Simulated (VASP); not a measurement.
# B2Pt3 (P6_3/mmc) in VASP: single point with PBE

Aim: the single point of B2Pt3 with PBE.

Everything below comes from runs of VASP 6.6.1. Logs are shortened: lines on timing, memory, paths and dates and some standing lists are left out, and cuts for length are marked.

**1. The cell of the first run**

It takes space group P6_3/mmc (No. 194, hexagonal). The conventional cell has a = 3.603 Å, b = 3.603 Å, c = 11.115 Å, α = 90.00°, β = 90.00°, γ = 120.00°. B (site symmetry 3m) has 7 Pt at 2.16 to 2.43 Å and 1 B at 2.53 Å within 2.9 Å. Within 2.9 Å of Pt (site symmetry 3m) lie 4 B at 2.16 to 2.43 Å and 6 Pt at 2.78 to 2.79 Å. Pt (site symmetry -6m2) has 6 B at 2.43 Å and 6 Pt at 2.79 Å within 3.2 Å.

The cell was generated, and may not be a known phase.

**2. Single point, PBE**

The input, INCAR:

```
PREC = Accurate
ENCUT = 500
EDIFF = 1E-6
ISMEAR = 0
SIGMA = 0.2
LREAL = False
LASPH = True
NELM = 120
ALGO = Normal
ISIF = 2
LWAVE = False
LCHARG = False
GGA = PE
NBANDS = 47
GGA_COMPAT = False
```

The input, KPOINTS:

```
Automatic mesh
0
Gamma
  5 5 2
```

The input, POSCAR:

```
B2Pt3
1.0
    3.6034074190      0.0000000000      0.0000000000
   -1.8017037095      3.1206423651      0.0000000000
    0.0000000000      0.0000000000     11.1154990571
B Pt
4 6
Direct
    0.3333333333      0.6666666667      0.1362358103
    0.6666666667      0.3333333333      0.6362358103
    0.3333333333      0.6666666667      0.3637641897
    0.6666666667      0.3333333333      0.8637641897
    0.6666666667      0.3333333333      0.0827003683
    0.3333333333      0.6666666667      0.9172996317
    0.6666666667      0.3333333333      0.4172996317
    0.3333333333      0.6666666667      0.5827003683
    0.0000000000      0.0000000000      0.2500000000
    0.0000000000      0.0000000000      0.7500000000
```

Potentials or basis: VASP PAW PBE potentials, release 64 (B, Pt).

Command:

```sh
cat potpaw_PBE.64/B/POTCAR potpaw_PBE.64/Pt/POTCAR > POTCAR
mpirun -np 1 vasp_std > vasp.out
```

OUTCAR:

```text
PREC = Accurate
   ENCUT = 500
   EDIFF = 1E-6
   ISMEAR = 0
   LREAL = False
   LASPH = True
   NELM = 120
   ISIF = 2
   GGA = PE

 ion  position               nearest neighbor table
   1  0.333  0.667  0.136-   5 2.16   5 2.16   5 2.16   6 2.43   9 2.43   9 2.43   9 2.43
   2  0.667  0.333  0.636-   8 2.16   8 2.16   8 2.16   7 2.43  10 2.43  10 2.43  10 2.43
   3  0.333  0.667  0.364-   7 2.16   7 2.16   7 2.16   8 2.43   9 2.43   9 2.43   9 2.43
   4  0.667  0.333  0.864-   6 2.16   6 2.16   6 2.16   5 2.43  10 2.43  10 2.43  10 2.43
   5  0.667  0.333  0.083-   1 2.16   1 2.16   1 2.16   4 2.43   6 2.78   6 2.78   6 2.78   9 2.79
                             9 2.79   9 2.79
   6  0.333  0.667  0.917-   4 2.16   4 2.16   4 2.16   1 2.43   5 2.78   5 2.78   5 2.78  10 2.79
                            10 2.79  10 2.79
   7  0.667  0.333  0.417-   3 2.16   3 2.16   3 2.16   2 2.43   8 2.78   8 2.78   8 2.78   9 2.79
                             9 2.79   9 2.79
   8  0.333  0.667  0.583-   2 2.16   2 2.16   2 2.16   3 2.43   7 2.78   7 2.78   7 2.78  10 2.79
                            10 2.79  10 2.79
   9  0.000  0.000  0.250-   1 2.43   3 2.43   1 2.43   3 2.43   1 2.43   3 2.43   5 2.79   7 2.79
                             5 2.79   7 2.79   5 2.79   7 2.79
  10  0.000  0.000  0.750-   2 2.43   4 2.43   2 2.43   4 2.43   2 2.43   4 2.43   6 2.79   8 2.79
                             6 2.79   8 2.79   6 2.79   8 2.79

  LATTYP: Found a hexagonal cell.
 ALAT       =     3.6034074190
 C/A-ratio  =     3.0847189242

  Lattice vectors:

 A1 = (   3.6034074190,   0.0000000000,   0.0000000000)
 A2 = (  -1.8017037095,   3.1206423651,   0.0000000000)
 A3 = (   0.0000000000,   0.0000000000,  11.1154990571)

Analysis of symmetry for initial positions (statically):
=====================================================================
 Subroutine PRICEL returns:
 Original cell was already a primitive cell.

 Routine SETGRP: Setting up the symmetry group for a
 hexagonal supercell.

 Subroutine GETGRP returns: Found 24 space group operations
 (whereof 12 operations were pure point group operations)
 out of a pool of 24 trial point group operations.

The static configuration has the point symmetry D_3d.
 The point group associated with its full space group is D_6h.

Analysis of symmetry for dynamics (positions and initial velocities):
=====================================================================
 Subroutine PRICEL returns:
 Original cell was already a primitive cell.

 Routine SETGRP: Setting up the symmetry group for a
 hexagonal supercell.

 Subroutine GETGRP returns: Found 24 space group operations
 (whereof 12 operations were pure point group operations)
 out of a pool of 24 trial point group operations.

The dynamic configuration has the point symmetry D_3d.
 The point group associated with its full space group is D_6h.

 Subroutine INISYM returns: Found 24 space group operations
 (whereof 12 operations are pure point group operations),
 and found     1 'primitive' translations

----------------------------------------------------------------------------------------

                                     Primitive cell

  volume of cell :     124.9932

  direct lattice vectors                    reciprocal lattice vectors
     3.603407419  0.000000000  0.000000000     0.277515108  0.160223422  0.000000000
    -1.801703709  3.120642365  0.000000000     0.000000000  0.320446845  0.000000000
     0.000000000  0.000000000 11.115499057     0.000000000  0.000000000  0.089964472

  length of vectors
     3.603407419  3.603407419 11.115499057     0.320446845  0.320446845  0.089964472

  position of ions in fractional coordinates (direct lattice)
     0.333333333  0.666666667  0.136235810
     0.666666667  0.333333333  0.636235810
     0.333333333  0.666666667  0.363764190
     0.666666667  0.333333333  0.863764190
     0.666666667  0.333333333  0.082700368
     0.333333333  0.666666667  0.917299632
     0.666666667  0.333333333  0.417299632
     0.333333333  0.666666667  0.582700368
     0.000000000  0.000000000  0.250000000
     0.000000000  0.000000000  0.750000000

  ion indices of the primitive-cell ions
   primitive index   ion index
                 1           1
                 2           2
                 3           3
                 4           4
                 5           5
                 6           6
                 7           7
                 8           8
                 9           9
                10          10

----------------------------------------------------------------------------------------

 KPOINTS: Automatic mesh

Automatic generation of k-mesh.
 Grid dimensions read from file:
 generate k-points for:    5    5    2

 Generating k-lattice:

  Cartesian coordinates                     Fractional coordinates (reciprocal lattice)
     0.055503022  0.032044684  0.000000000     0.200000000 -0.000000000  0.000000000
     0.000000000  0.064089369  0.000000000     0.000000000  0.200000000  0.000000000
     0.000000000  0.000000000  0.044982236     0.000000000  0.000000000  0.500000000

  Length of vectors
     0.064089369  0.064089369  0.044982236

  Shift w.r.t. Gamma in fractional coordinates (k-lattice)
     0.000000000  0.000000000  0.000000000

 Subroutine IBZKPT returns following result:
 ===========================================

 Found     10 irreducible k-points:

 Following reciprocal coordinates:
            Coordinates               Weight
  0.000000  0.000000  0.000000      1.000000
  0.200000 -0.000000  0.000000      6.000000
  0.400000  0.000000  0.000000      6.000000
  0.200000  0.200000  0.000000      6.000000
  0.400000  0.200000  0.000000      6.000000
  0.000000  0.000000  0.500000      1.000000
  0.200000 -0.000000  0.500000      6.000000
  0.400000  0.000000  0.500000      6.000000
  0.200000  0.200000  0.500000      6.000000
  0.400000  0.200000  0.500000      6.000000
   k-points           NKPTS =     10   k-points in BZ     NKDIM =     10   number of bands    NBANDS=     47
   number of dos      NEDOS =    301   number of ions     NIONS =     10
   total plane-waves  NPLWV =  65856
   dimension x,y,z NGX =    28 NGY =   28 NGZ =   84
   dimension x,y,z NGXF=    56 NGYF=   56 NGZF=  168
   ions per type =               4   6
   NGX,Y,Z   is equivalent  to a cutoff of  12.92, 12.92, 12.56 a.u.
   NGXF,Y,Z  is equivalent  to a cutoff of  25.84, 25.84, 25.13 a.u.
 SYSTEM =  unknown system
   PREC   = accura    normal or accurate (medium, high low for compatibility)
   ISTART =      0    job   : 0-new  1-cont  2-samecut
   ICHARG =      2    charge: 1-file 2-atom 10-const
   ISPIN  =      1    spin polarized calculation?
   LNONCOLLINEAR =      F non collinear calculations
   LSORBIT =      F    spin-orbit coupling
   LASPH  =      T    aspherical Exc in radial PAW
   ENCUT  =  500.0 eV  36.75 Ry    6.06 a.u.   6.57  6.57 20.27*2*pi/ulx,y,z
   NELM   =    120;   NELMIN=  2; NELMDL= -5     # of ELM steps
   EDIFF  = 0.1E-05   stopping-criterion for ELM
   LREAL  =      F    real-space projection
   EDIFFG = 0.1E-04   stopping-criterion for IOM
   NSW    =      0    number of steps for IOM
   IBRION =     -1    ionic relax: 0-MD 1-quasi-New 2-CG
   NFREE  =      0    steps in history (QN), initial steepest desc. (CG)
   ISIF   =      2    stress and relaxation
   ISYM   =      2    0-nonsym 1-usesym 2-fastsym
   POTIM  = 0.5000    time-step for ionic-motion
   TEBEG  =    0.0;   TEEND  =   0.0 temperature during run
   PSTRESS=    0.0 pullay stress
   NELECT =      72.0000    total number of electrons
   NUPDOWN=      -1.0000    fix difference up-down
   EMIN   =  10.00;   EMAX   =-10.00  energy-range for DOS
   EFERMI =   0.00;   METHOD = LEGACY
   ISMEAR =     0;   SIGMA  =   0.20  broadening in eV -4-tet -1-fermi 0-gaus
   EFERMI_NEDOS =   21; number of points for ismear=-14 and -15
   IALGO  =     38    algorithm
   IMIX   =      4    mixing-type and parameters
     AMIX     =   0.40;   BMIX     =  1.00
     AMIX_MAG =   1.60;   BMIX_MAG =  1.00
  volume/ion in A,a.u.               =      12.50        84.35
  Fermi-wavevector in a.u.,A,eV,Ry     =   1.362146  2.574082 25.244805  1.855441
  Thomas-Fermi vector in A             =   2.488661
   LORBIT       =      0    0 simple, 1 ext, 2 COOP (PROOUT), +10 PAW based schemes
   GGA     = PE    functional components
   LHFCALC =     F    Hartree Fock is set to
   AEXX    =    0.0000 exact exchange contribution
   IVDW    =     0    specifies the selected vdW correction
   LEPSILON=     F    determine dielectric tensor
   LRPA    =     F    only Hartree local field effects (RPA)
 non-spin polarized calculation
 Gauss-broadening in eV      SIGMA  =   0.20
  energy-cutoff  :      500.00
  volume of cell :      124.99
 maximum number of plane-waves:      3233
 NGX is ok and might be reduce to    28
   NGX = 13   NGY = 13   NGZ = 41

 number of electron      72.0000009 magnetization

 Free energy of the ion-electron system (eV)
  ---------------------------------------------------
  ext. energy  EPLUGINS =         0.00000000
  ---------------------------------------------------
  free energy    TOTEN  =       -64.83032053 eV

  energy without entropy =      -64.73582799  energy(sigma->0) =      -64.78307426

 E-fermi :  10.4324     XC(G=0): -12.7879

 val. band max:       10.3859357091   @ k =   0.2000   0.2000   0.0000
 cond. band min:      10.5104798162   @ k =   0.2000   0.2000   0.0000
 fundamental gap:      0.1245441071
 Fermi energy:        10.4323805028

 k-point     1 :       0.0000    0.0000    0.0000
  band No.  band energies     occupation
      1      -2.2502      2.00000
      2      -1.2622      2.00000
      3      -0.7274      2.00000
      4       0.7707      2.00000
      5       2.3454      2.00000
      6       2.7682      2.00000
[... 39 lines left out ...]
     46      15.3623      0.00000
     47      15.7108      0.00000
[... 448 lines left out ...]
     46      14.2404      0.00000
     47      16.5553      0.00000

------------------------ aborting loop because EDIFF is reached ----------------------------------------

  FORCE on cell =-STRESS in cart. coord.  units (eV):
  Direction    XX          YY          ZZ          XY          YZ          ZX
  --------------------------------------------------------------------------------------
  -------------------------------------------------------------------------------------
  Total       -0.1060466     -0.1060466     -0.1280296      0.0000000      0.0000000     -0.0000000
  in kB       -1.3593172     -1.3593172     -1.6410978      0.0000000      0.0000000     -0.0000000
  external PRESSURE =      -1.4532441 kB  Pullay stress =       0.0000000 kB

 VOLUME and BASIS-vectors are now :
 -----------------------------------------------------------------------------
  energy-cutoff  :      500.00
  volume of cell :      124.99
      direct lattice vectors                 reciprocal lattice vectors
     3.603407419  0.000000000  0.000000000     0.277515108  0.160223422  0.000000000
    -1.801703709  3.120642365  0.000000000     0.000000000  0.320446845  0.000000000
     0.000000000  0.000000000 11.115499057     0.000000000  0.000000000  0.089964472

 POSITION                                       TOTAL-FORCE (eV/Angst)
 -----------------------------------------------------------------------------------
     -0.00000      2.08043      1.51433         0.000000     -0.000000      0.008527
      1.80170      1.04021      7.07208        -0.000000      0.000000      0.008527
     -0.00000      2.08043      4.04342         0.000000     -0.000000     -0.008527
      1.80170      1.04021      9.60117        -0.000000      0.000000     -0.008527
      1.80170      1.04021      0.91926         0.000000     -0.000000     -0.008792
     -0.00000      2.08043     10.19624        -0.000000      0.000000      0.008792
      1.80170      1.04021      4.63849         0.000000     -0.000000      0.008792
     -0.00000      2.08043      6.47701        -0.000000      0.000000     -0.008792
      0.00000      0.00000      2.77887         0.000000      0.000000      0.000000
      0.00000      0.00000      8.33662        -0.000000     -0.000000      0.000000
 -----------------------------------------------------------------------------------
    total drift:                               -0.000000      0.000000      0.000000

  FREE ENERGIE OF THE ION-ELECTRON SYSTEM (eV)
  ---------------------------------------------------
  free  energy   TOTEN  =       -64.8303205323 eV

  energy  without entropy=      -64.7358279889  energy(sigma->0) =      -64.78307426
```

Wall time 2.2 min (1 thread of Intel Xeon 8481C, shared host); peak memory 0.25 GiB.

What came out:

```
Free energy            : -64.8303 eV
Pressure               : -0.1 GPa
Largest force          : 0.009 eV/Å
Band gap on the k mesh : zero (bands 36 and 37 overlap by 1.35 eV)
```

Forces in eV/Å, atoms in the order of the input:
```
B    0.000  0.000  0.009
B    0.000  0.000  0.009
B    0.000  0.000 -0.009
B    0.000  0.000 -0.009
Pt   0.000  0.000 -0.009
Pt   0.000  0.000  0.009
Pt   0.000  0.000  0.009
Pt   0.000  0.000 -0.009
Pt   0.000  0.000  0.000
Pt   0.000  0.000  0.000
```

Caveat: the k points lie up to 0.40 Å⁻¹ apart, too coarse for converged energies and pressures of a metal; spin-orbit coupling is left out, which moves the levels of the heavy elements.

The gap in the log of VASP goes by the Fermi energy; the results here count the filled bands.